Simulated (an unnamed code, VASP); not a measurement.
# Cross-check of TiO2 between VASP and the unnamed code

Aim: how closely do two programs agree when they are given the same cell, functional and k mesh? The cell is taken from a series of runs on this material, whose earlier steps may have relaxed, scaled, displaced or heated it; both programs get it as it stands.

Method: plane waves, with VASP 6.6.1 beside it; HSE06, in the unnamed code.

### Step 1. The structure

Symmetry: P3_121, No. 152, trigonal system. Conventional cell: a = 5.397 Å, b = 5.397 Å, c = 6.256 Å, α = 90.00°, β = 90.00°, γ = 120.00°. Nearest to Ti lie 4 O at 1.79 to 1.80 Å. Nearest to O lie 2 Ti at 1.79 to 1.80 Å. Farther neighbours and most contacts between anions are not listed.

As a file:

```cif
data_structure
_symmetry_space_group_name_H-M 'P 1'
_symmetry_Int_Tables_number 1
_cell_length_a 5.3968
_cell_length_b 5.3968
_cell_length_c 6.2557
_cell_angle_alpha 90.000
_cell_angle_beta 90.000
_cell_angle_gamma 120.000
_cell_volume 157.79
loop_
_atom_site_label
_atom_site_type_symbol
_atom_site_fract_x
_atom_site_fract_y
_atom_site_fract_z
_atom_site_occupancy
Ti1 Ti 0.46800 0.00000 0.33333 1
Ti2 Ti 0.00000 0.46800 0.66667 1
Ti3 Ti 0.53200 0.53200 0.00000 1
O4 O 0.41690 0.27137 0.21097 1
O5 O 0.72863 0.14553 0.54430 1
O6 O 0.85447 0.58310 0.87764 1
O7 O 0.27137 0.41690 0.78903 1
O8 O 0.14553 0.72863 0.45570 1
O9 O 0.58310 0.85447 0.12236 1
```

### Step 2. VASP: single point, HSE06

A single point takes one fixed geometry, so differences don't come from the geometry; what else differs is listed under the comparison.

Lines of VASP's logs that name or quote its potential files are left out.

The run reads the wave functions of an earlier VASP run, which isn't shown here.

Contents of INCAR:

```
SYSTEM = TiO2
PREC = Accurate
ENCUT = 520
EDIFF = 1E-06
NELM = 100
ISMEAR = 0
SIGMA = 0.01
LREAL = .FALSE.
ALGO = Normal
LHFCALC = .TRUE.
AEXX = 0.25
GGA = PE
HFSCREEN = 0.208
LASPH = .TRUE.
NBANDS = 45
PRECFOCK = Fast
LORBIT = 11
LWAVE = .FALSE.
LCHARG = .FALSE.
KPAR = 8
NCORE = 2
ISIF = 2
```

Contents of POSCAR:

```
TiO2
1.0
    5.3968200000      0.0000000000      0.0000000000
   -2.6984100000      4.6737832196      0.0000000000
    0.0000000000      0.0000000000      6.2556600000
Ti O
3 6
Direct
    0.4679972484      0.0000000000      0.3333333333
    0.0000000000      0.4679972484      0.6666666667
    0.5320027516      0.5320027516      0.0000000000
    0.4169008450      0.2713664405      0.2109703974
    0.7286335595      0.1455344045      0.5443037307
    0.8544655955      0.5830991550      0.8776370640
    0.2713664405      0.4169008450      0.7890296026
    0.1455344045      0.7286335595      0.4556962693
    0.5830991550      0.8544655955      0.1223629360
```

Contents of KPOINTS:

```
Automatic mesh
0
Gamma
6 6 2
0 0 0
```

The projector-augmented-wave data sets are Ti_sv and O (PBE family, release 64).

The run is started by

```sh
$ mpirun -np 16 vasp_std
```

Numbers of over 12 decimals in the logs are rounded to 6 here.

Output:

```text
[banner, memory and clock lines left out]
running   16 mpi-ranks, on    1 nodes
 distrk:  each k-point on    2 cores,    8 groups
 distr:  one band on    2 cores,    1 groups

 POSCAR found type information on POSCAR TiO
 POSCAR found :  2 types and       9 ions
 LDA part: xc-table for (Slater+PW92), standard interpolation
 found WAVECAR, reading the header
 POSCAR, INCAR and KPOINTS ok, starting setup
 FFT: planning ... GRIDC
 FFT: planning ... GRID_SOFT
 FFT: planning ... GRID
 reading WAVECAR
 the WAVECAR file was read successfully
 initial charge from wavefunction
 entering main loop
       N       E                     dE             d eps       ncg     rms          rms(c)
DAV:   1    -0.991420501083E+02   -0.99142E+02   -0.48644E+00  1412   0.161E+01    0.576E+00
DAV:   2    -0.988145995823E+02    0.32745E+00   -0.10974E+00  1514   0.123E+01    0.183E+00
DAV:   3    -0.988529449183E+02   -0.38345E-01   -0.36748E-01  1844   0.380E+00    0.127E+00
DAV:   4    -0.988408046911E+02    0.12140E-01   -0.69698E-02  1810   0.217E+00    0.565E-01
DAV:   5    -0.988435742281E+02   -0.27695E-02   -0.15113E-02  1487   0.658E-01    0.358E-01
DAV:   6    -0.988430601629E+02    0.51407E-03   -0.19063E-03  1765   0.420E-01    0.177E-01
DAV:   7    -0.988432467285E+02   -0.18657E-03   -0.88633E-04  1579   0.150E-01    0.122E-01
DAV:   8    -0.988432600735E+02   -0.13345E-04   -0.17063E-04  1785   0.139E-01    0.707E-02
DAV:   9    -0.988432862863E+02   -0.26213E-04   -0.50339E-05  1617   0.521E-02    0.436E-02
DAV:  10    -0.988432941826E+02   -0.78963E-05   -0.81782E-06  1631   0.247E-02    0.259E-02
DAV:  11    -0.988432990948E+02   -0.49122E-05   -0.47748E-06  1425   0.118E-02    0.166E-02
DAV:  12    -0.988433012477E+02   -0.21529E-05   -0.89556E-07   775   0.890E-03    0.104E-02
DAV:  13    -0.988433022993E+02   -0.10516E-05   -0.77435E-07   785   0.626E-03    0.657E-03
DAV:  14    -0.988433028147E+02   -0.51540E-06   -0.33408E-07   775   0.439E-03
   1 F= -.98843303E+02 E0= -.98843303E+02  d E =-.246137E-60
```

OUTCAR, selected parts (step 2):

```text
ion  position               nearest neighbor table
   1  0.468  0.000  0.333-   4 1.79   8 1.79   9 1.80   5 1.80
   2  0.000  0.468  0.667-   7 1.79   5 1.79   6 1.80   8 1.80
   3  0.532  0.532  0.000-   9 1.79   6 1.79   4 1.80   7 1.80
   4  0.417  0.271  0.211-   1 1.79   3 1.80
   5  0.729  0.146  0.544-   2 1.79   1 1.80
   6  0.854  0.583  0.878-   3 1.79   2 1.80
   7  0.271  0.417  0.789-   2 1.79   3 1.80
   8  0.146  0.729  0.456-   1 1.79   2 1.80
   9  0.583  0.854  0.122-   3 1.79   1 1.80

  LATTYP: Found a hexagonal cell.
 ALAT       =     5.3968200000
 C/A-ratio  =     1.1591381591

 Subroutine GETGRP returns: Found  6 space group operations
 (whereof  2 operations were pure point group operations)

The static configuration has the point symmetry C_2 .
 The point group associated with its full space group is D_3 .

 Found     14 irreducible k-points:

   k-points           NKPTS =     14   k-points in BZ     NKDIM =     72   number of bands    NBANDS=     45

   dimension x,y,z NGX =    40 NGY =   40 NGZ =   48
   dimension x,y,z NGXF=    80 NGYF=   80 NGZF=   96

   ENCUT  =  520.0 eV  38.22 Ry    6.18 a.u.  10.03 10.03 11.63*2*pi/ulx,y,z

   NELECT =      72.0000    total number of electrons

 k-points in reciprocal lattice and weights: Automatic mesh
   0.00000000  0.00000000  0.00000000       0.014
   0.16666667  0.00000000  0.00000000       0.083
   0.33333333  0.00000000  0.00000000       0.083
   0.50000000  0.00000000  0.00000000       0.042
   0.16666667  0.16666667  0.00000000       0.083
   0.33333333  0.16666667  0.00000000       0.167
   0.33333333  0.33333333  0.00000000       0.028
   0.00000000  0.00000000  0.50000000       0.014
   0.16666667  0.00000000  0.50000000       0.083
[...]
0.33333333  0.16666667  0.50000000       0.167
   0.33333333  0.33333333  0.50000000       0.028

  exchange ACFDT corr.  =         0.00000000  see jH, gK, PRB 81, 115126

 average (electrostatic) potential at core
       1 -75.0810       2 -75.0810       3 -75.0810       4 -67.6813       5 -67.6813
       6 -67.6813       7 -67.6813       8 -67.6813       9 -67.6813

 E-fermi :  -1.7686

 k-point     1 :       0.0000    0.0000    0.0000
  band No.  band energies     occupation
    ...
     32      -2.7929      2.00000
     33      -2.7929      2.00000
     34      -2.1656      2.00000
     35      -2.1656      2.00000
     36      -2.1109      2.00000
     37       3.5610      0.00000
     38       4.1054      0.00000
     39       4.1054      0.00000
     40       4.6025      0.00000
     41       4.6025      0.00000
    ...

 k-point     2 :       0.1667    0.0000    0.0000
  band No.  band energies     occupation
    ...
     32      -2.7828      2.00000
     33      -2.5659      2.00000
     34      -2.2741      2.00000
     35      -2.2659      2.00000
     36      -2.0841      2.00000
     37       3.6526      0.00000
     38       4.0362      0.00000
     39       4.1059      0.00000
     40       4.5043      0.00000
     41       4.6205      0.00000
    ...

 k-point     3 :       0.3333    0.0000    0.0000
  band No.  band energies     occupation
    ...
     32      -2.7669      2.00000
     33      -2.6902      2.00000
     34      -2.5685      2.00000
     35      -2.1775      2.00000
     36      -1.9534      2.00000
     37       3.7265      0.00000
     38       3.8586      0.00000
     39       4.1170      0.00000
     40       4.5836      0.00000
     41       4.9677      0.00000
    ...

  Total        3.2413654      3.2413654      1.2595289      0.0000000      0.0000000     -0.0000000
  in kB       32.9123531     32.9123531     12.7890737      0.0000000      0.0000000     -0.0000000
  external PRESSURE =      26.2045933 kB  Pullay stress =       0.0000000 kB

  energy-cutoff  :      520.00
  volume of cell :      157.79
      direct lattice vectors                 reciprocal lattice vectors
     5.396820000  0.000000000  0.000000000     0.185294303  0.106979716  0.000000000
    -2.698410000  4.673783220  0.000000000     0.000000000  0.213959431  0.000000000
     0.000000000  0.000000000  6.255660000     0.000000000  0.000000000  0.159855235

 POSITION                                       TOTAL-FORCE (eV/Angst)
 -----------------------------------------------------------------------------------
      2.52570      0.00000      2.08522        -0.016890     -0.000000     -0.000000
     -1.26285      2.18732      4.17044         0.008445     -0.014628      0.000000
      1.43556      2.48647      0.00000         0.008445      0.014628      0.000000
      1.51768      1.26831      1.31976        -0.101933      0.008517      0.062768
      3.53959      0.68020      3.40498         0.043591     -0.092535      0.062768
      3.03796      2.72528      5.49020         0.058342      0.084018      0.062768
      0.33955      1.94850      4.93590         0.058342     -0.084018     -0.062768
     -1.18073      3.40548      2.85068        -0.101933     -0.008517     -0.062768
      0.84118      3.99359      0.76546         0.043591      0.092535     -0.062768
 -----------------------------------------------------------------------------------
    total drift:                                0.000003      0.000006     -0.000001

  FREE ENERGIE OF THE ION-ELECTRON SYSTEM (eV)
  ---------------------------------------------------
  free  energy   TOTEN  =       -98.8433028147 eV

  energy  without entropy=      -98.8433028147  energy(sigma->0) =      -98.84330281

 total charge
# of ion       s       p       d       tot
------------------------------------------
    1        2.275   6.337   1.889  10.501
    2        2.275   6.337   1.889  10.501
    3        2.275   6.337   1.889  10.501
    4        1.583   3.538   0.000   5.121
    5        1.583   3.538   0.000   5.121
    6        1.583   3.538   0.000   5.121
    7        1.583   3.538   0.000   5.121
    8        1.583   3.538   0.000   5.121
    9        1.583   3.538   0.000   5.121
--------------------------------------------------
tot         16.322  40.236   5.668  62.227

[... 3 further parts left out ...]
```

The run ends at a pressure of 2.62 GPa, with forces up to 0.12 eV/Å.

(Part 1 of 2 ends here.)

[Lines on the potential files, build, host, timing and source positions are cut from VASP's logs without a mark.]

[Logs are printed without paths, hosts, clocks, repeated set-up lines and the standing remarks that a program may print on its own settings, such as how far it seeks lower states.]

[Hosts, paths, dates, database ids (printed as entryN), source tags and the programs' standing remarks are cut or masked in the printed files.]

[VASP runs that did not converge can be left out without a line of their own.]
